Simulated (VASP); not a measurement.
# Rb2NaYF6 (Fm-3m) in VASP: notebook, part 2 of 2

VASP 6.6.1. The steps go on from the part before.

**4. Single point, r2SCAN**

This run uses another cell than the first one, of 17.54 Å³/atom.

POSCAR reads:

```
Rb2NaYF6
1.0
    0.0000000000      4.4426649100      4.4426649100
    4.4426649100      0.0000000000      4.4426649100
    4.4426649100      4.4426649100      0.0000000000
Rb Na Y F
2 1 1 6
Direct
    0.2500000000      0.2500000000      0.2500000000
    0.7500000000      0.7500000000      0.7500000000
    0.5000000000      0.5000000000      0.5000000000
    0.0000000000      0.0000000000      0.0000000000
    0.7562942172      0.2437057828      0.2437057828
    0.2437057828      0.7562942172      0.2437057828
    0.2437057828      0.7562942172      0.7562942172
    0.7562942172      0.2437057828      0.7562942172
    0.2437057828      0.2437057828      0.7562942172
    0.7562942172      0.7562942172      0.2437057828
```

INCAR.step1 reads:

```
PREC = Accurate ; ENCUT = 520
ISMEAR = -1 ; SIGMA = 0.02
LREAL = False ; LASPH = True
NELM = 80 ; NBANDS = 50
GGA = PE ; ALGO = Normal
EDIFF = 1E-4 ; LWAVE = True
LCHARG = False
```

INCAR.step2 reads:

```
PREC = Accurate ; ENCUT = 520
EDIFF = 1E-6 ; ISMEAR = -1
SIGMA = 0.02 ; LREAL = False
LASPH = True ; NELM = 80
ALGO = Normal ; ISIF = 2
LWAVE = False ; LCHARG = True
METAGGA = R2SCAN ; LMIXTAU = True
LELF = True ; LVHAR = True
NBANDS = 50 ; ISTART = 1
```

KPOINTS reads:

```
regular mesh
0
Gamma
  6 6 6
```

Potentials or basis: VASP PAW PBE potentials, release 64 (Rb_sv, Na_pv, Y_sv, F).

The run is started by

```sh
$ cat potpaw_PBE.64/Rb_sv/POTCAR potpaw_PBE.64/Na_pv/POTCAR potpaw_PBE.64/Y_sv/POTCAR potpaw_PBE.64/F/POTCAR > POTCAR
$ cp INCAR.step1 INCAR
$ mpirun -np 1 vasp_std > vasp.out
$ cp INCAR.step2 INCAR
$ mpirun -np 1 vasp_std > vasp.out
```

OUTCAR:

```text
PREC = Accurate
   ENCUT = 520
   EDIFF = 1E-6
   ISMEAR = -1
   LREAL = False
   LASPH = True
   NELM = 80
   ISIF = 2
   METAGGA = R2SCAN
   ISTART = 1

 ion  position               nearest neighbor table
   1  0.250  0.250  0.250-   5 3.14   8 3.14  10 3.14   6 3.14   7 3.14  10 3.14   7 3.14   8 3.14
                             9 3.14   5 3.14   6 3.14   9 3.14   4 3.85   4 3.85   4 3.85   3 3.85
   2  0.750  0.750  0.750-   7 3.14   8 3.14  10 3.14   5 3.14   6 3.14  10 3.14   5 3.14   8 3.14
                             9 3.14   6 3.14   7 3.14   9 3.14   3 3.85   3 3.85   4 3.85   3 3.85
   3  0.500  0.500  0.500-   5 2.28   6 2.28   7 2.28   8 2.28   9 2.28  10 2.28   1 3.85   1 3.85
                             1 3.85   2 3.85   2 3.85   2 3.85   2 3.85   1 3.85
[... 1064 lines left out ...]
 -----------------------------------------------------------------------------
  energy-cutoff  :      520.00
  volume of cell :      175.37
      direct lattice vectors                 reciprocal lattice vectors
     0.000000000  4.442664910  4.442664910    -0.112545063  0.112545063  0.112545063
     4.442664910  0.000000000  4.442664910     0.112545063 -0.112545063  0.112545063
     4.442664910  4.442664910  0.000000000     0.112545063  0.112545063 -0.112545063

 POSITION                                       TOTAL-FORCE (eV/Angst)
 -----------------------------------------------------------------------------------
      2.22133      2.22133      2.22133         0.000000      0.000000     -0.000000
      6.66400      6.66400      6.66400         0.000000      0.000000      0.000000
      4.44266      4.44266      4.44266         0.000000      0.000000     -0.000000
      0.00000      0.00000      0.00000         0.000000      0.000000      0.000000
      2.16541      4.44266      4.44266         0.031520      0.000000      0.000000
      4.44266      2.16541      4.44266         0.000000      0.031520      0.000000
      6.71992      4.44266      4.44266        -0.031520      0.000000      0.000000
      4.44266      6.71992      4.44266         0.000000     -0.031520      0.000000
      4.44266      4.44266      2.16541         0.000000      0.000000      0.031520
      4.44266      4.44266      6.71992         0.000000      0.000000     -0.031520
 -----------------------------------------------------------------------------------
    total drift:                               -0.000000     -0.000000     -0.000000

  FREE ENERGIE OF THE ION-ELECTRON SYSTEM (eV)
  ---------------------------------------------------
  free  energy   TOTEN  =      -106.1891821987 eV

  energy  without entropy=     -106.1891821987  energy(sigma->0) =     -106.18918220
```

OSZICAR.step1:

```text
N       E                     dE             d eps       ncg     rms          rms(c)
DAV:   1     0.695402811243E+03    0.69540E+03   -0.41123E+04  1600   0.157E+03
DAV:   2     0.349237878174E+01   -0.69191E+03   -0.66693E+03  1904   0.390E+02
DAV:   3    -0.571141451229E+02   -0.60607E+02   -0.60173E+02  1968   0.124E+02
DAV:   4    -0.604170026061E+02   -0.33029E+01   -0.32943E+01  2824   0.231E+01
DAV:   5    -0.604609499785E+02   -0.43947E-01   -0.43927E-01  2008   0.253E+00    0.382E+01
DAV:   6    -0.538178793697E+02    0.66431E+01   -0.26703E+01  1984   0.262E+01    0.318E+01
DAV:   7    -0.538086373584E+02    0.92420E-02   -0.23215E+00  2224   0.646E+00    0.210E+01
DAV:   8    -0.537975682276E+02    0.11069E-01   -0.43053E-01  1870   0.406E+00    0.355E+00
DAV:   9    -0.537792037189E+02    0.18365E-01   -0.12096E-01  2240   0.187E+00    0.480E-01
DAV:  10    -0.537799799510E+02   -0.77623E-03   -0.90358E-03  2284   0.611E-01    0.150E-01
DAV:  11    -0.537803528177E+02   -0.37287E-03   -0.16922E-03  2048   0.201E-01    0.225E-01
DAV:  12    -0.537803701533E+02   -0.17336E-04   -0.77124E-05  1522   0.551E-02
   1 F= -.53780370E+02 E0= -.53780370E+02  d E =-.124071E-11
```

Wall time 8.4 min (1 thread of Intel Xeon Platinum 8488C (Sapphire Rapids), shared host); peak memory 0.45 GiB.

What came out:

| Item | Value |
| --- | --- |
| Free energy | -106.1892 eV |
| Pressure | -0.9 GPa |
| Largest force | 0.032 eV/Å |
| Band gap on the k mesh | 7.50 eV |

Forces in eV/Å, atoms in the order of the input:
```
Rb   0.000  0.000  0.000
Rb   0.000  0.000  0.000
Na   0.000  0.000  0.000
Y    0.000  0.000  0.000
F    0.032  0.000  0.000
F    0.000  0.032  0.000
F   -0.032  0.000  0.000
F    0.000 -0.032  0.000
F    0.000  0.000  0.032
F    0.000  0.000 -0.032
```

Caveat: the PAW data sets were made with another functional, which shifts forces and pressure a little.

**5. Single point, r2SCAN**

This run uses another cell than the first one, of 17.88 Å³/atom.

POSCAR reads:

```
Rb2NaYF6
1.0
    0.0000000000      4.4715141900      4.4715141900
    4.4715141900      0.0000000000      4.4715141900
    4.4715141900      4.4715141900      0.0000000000
Rb Na Y F
2 1 1 6
Direct
    0.2500000000      0.2500000000      0.2500000000
    0.7500000000      0.7500000000      0.7500000000
    0.5000000000      0.5000000000      0.5000000000
    0.0000000000      0.0000000000      0.0000000000
    0.7573290906      0.2426709094      0.2426709094
    0.2426709094      0.7573290906      0.2426709094
    0.2426709094      0.7573290906      0.7573290906
    0.7573290906      0.2426709094      0.7573290906
    0.2426709094      0.2426709094      0.7573290906
    0.7573290906      0.7573290906      0.2426709094
```

INCAR.step1 reads:

```
PREC     = Accurate       # precision mode
ENCUT    = 520            # plane-wave cutoff, eV
ISMEAR   = -1             # smearing method
SIGMA    = 0.02           # smearing width, eV
LREAL    = F              # projectors in reciprocal space
LASPH    = T              # aspherical terms in the spheres
NELM     = 80             # most SCF steps
NBANDS   = 50             # bands
GGA      = PE             # functional
ALGO     = Normal         # electronic algorithm
EDIFF    = 1E-4           # SCF threshold, eV
LWAVE    = T              # write WAVECAR
LCHARG   = F              # write CHGCAR
```

INCAR.step2 reads:

```
PREC     = Accurate       # precision mode
ENCUT    = 520            # plane-wave cutoff, eV
EDIFF    = 1E-6           # SCF threshold, eV
ISMEAR   = -1             # smearing method
SIGMA    = 0.02           # smearing width, eV
LREAL    = F              # projectors in reciprocal space
LASPH    = T              # aspherical terms in the spheres
NELM     = 80             # most SCF steps
ALGO     = Normal         # electronic algorithm
ISIF     = 2              # what is computed and relaxed
LWAVE    = F              # write WAVECAR
LCHARG   = T              # write CHGCAR
METAGGA  = R2SCAN         # meta-GGA
LMIXTAU  = T            
LELF     = T              # ELF
LVHAR    = T            
NBANDS   = 50             # bands
ISTART   = 1
```

KPOINTS reads:

```
Automatic mesh
0
Gamma
  6 6 6
```

The run is started by

```sh
$ cat potpaw_PBE.64/Rb_sv/POTCAR potpaw_PBE.64/Na_pv/POTCAR potpaw_PBE.64/Y_sv/POTCAR potpaw_PBE.64/F/POTCAR > POTCAR
$ cp INCAR.step1 INCAR
$ mpirun -np 1 vasp_std > vasp.out
$ cp INCAR.step2 INCAR
$ mpirun -np 1 vasp_std > vasp.out
```

Run time: 7.9 min. Hardware: 1 thread of Intel Xeon Platinum 8488C (Sapphire Rapids), shared host; peak memory 0.45 GiB.

Results (log left out):

```yaml
Free_energy: -106.1657 eV
Pressure: -1.6 GPa
Largest_force: 0.035 eV/Å
Band_gap_on_the_k_mesh: 7.40 eV
```

Forces in eV/Å, atoms in the order of the input:
```
Rb   0.000  0.000  0.000
Rb   0.000  0.000  0.000
Na   0.000  0.000  0.000
Y    0.000  0.000  0.000
F    0.035  0.000  0.000
F    0.000  0.035  0.000
F   -0.035  0.000  0.000
F    0.000 -0.035  0.000
F    0.000  0.000  0.035
F    0.000  0.000 -0.035
```

Levels at points of the mesh, in eV from the valence-band top:
```csv
k point,band 35,band 36,band 37,band 38,band 39,band 40,band 41,band 42,band 43,band 44
"(0.00, 0.00, 0.00)",-0.17,-0.17,0.00,0.00,0.00,7.40,9.14,9.14,9.14,9.84
"(0.50, 0.00, 0.00)",-0.24,-0.24,-0.20,-0.20,-0.14,9.23,9.23,9.26,9.40,9.57
"(0.50, 0.50, 0.00)",-0.39,-0.39,-0.24,-0.24,-0.01,9.25,9.32,9.32,9.45,10.17
```

Caveat: the PAW data sets were made with another functional, which shifts forces and pressure a little.

**6. Overview**

| cell | gap on the mesh (eV) | pressure (GPa) | largest force (eV/Å) |
| --- | --- | --- | --- |
| a = 6.242 Å, angles 60.0°, 10 atoms, atomic positions A | 7.60 | -0.1 | 0.02 |
| a = 6.283 Å, angles 60.0°, 10 atoms, atomic positions B | 7.50 | -0.9 | 0.03 |
| a = 6.324 Å, angles 60.0°, 10 atoms, atomic positions C | 7.40 | -1.6 | 0.03 |

Alike in all rows: task single point; level r2SCAN; potentials or basis VASP PAW PBE potentials, release 64 (Rb_sv, Na_pv, Y_sv, F); no spin polarisation; k mesh 6 × 6 × 6; cutoff (eV) 520; smearing fermi-dirac 0.02 eV.

Caveats: the PAW data sets were made with another functional, which shifts forces and pressure a little.

Absolute energies hang on the potentials; compare differences alone.
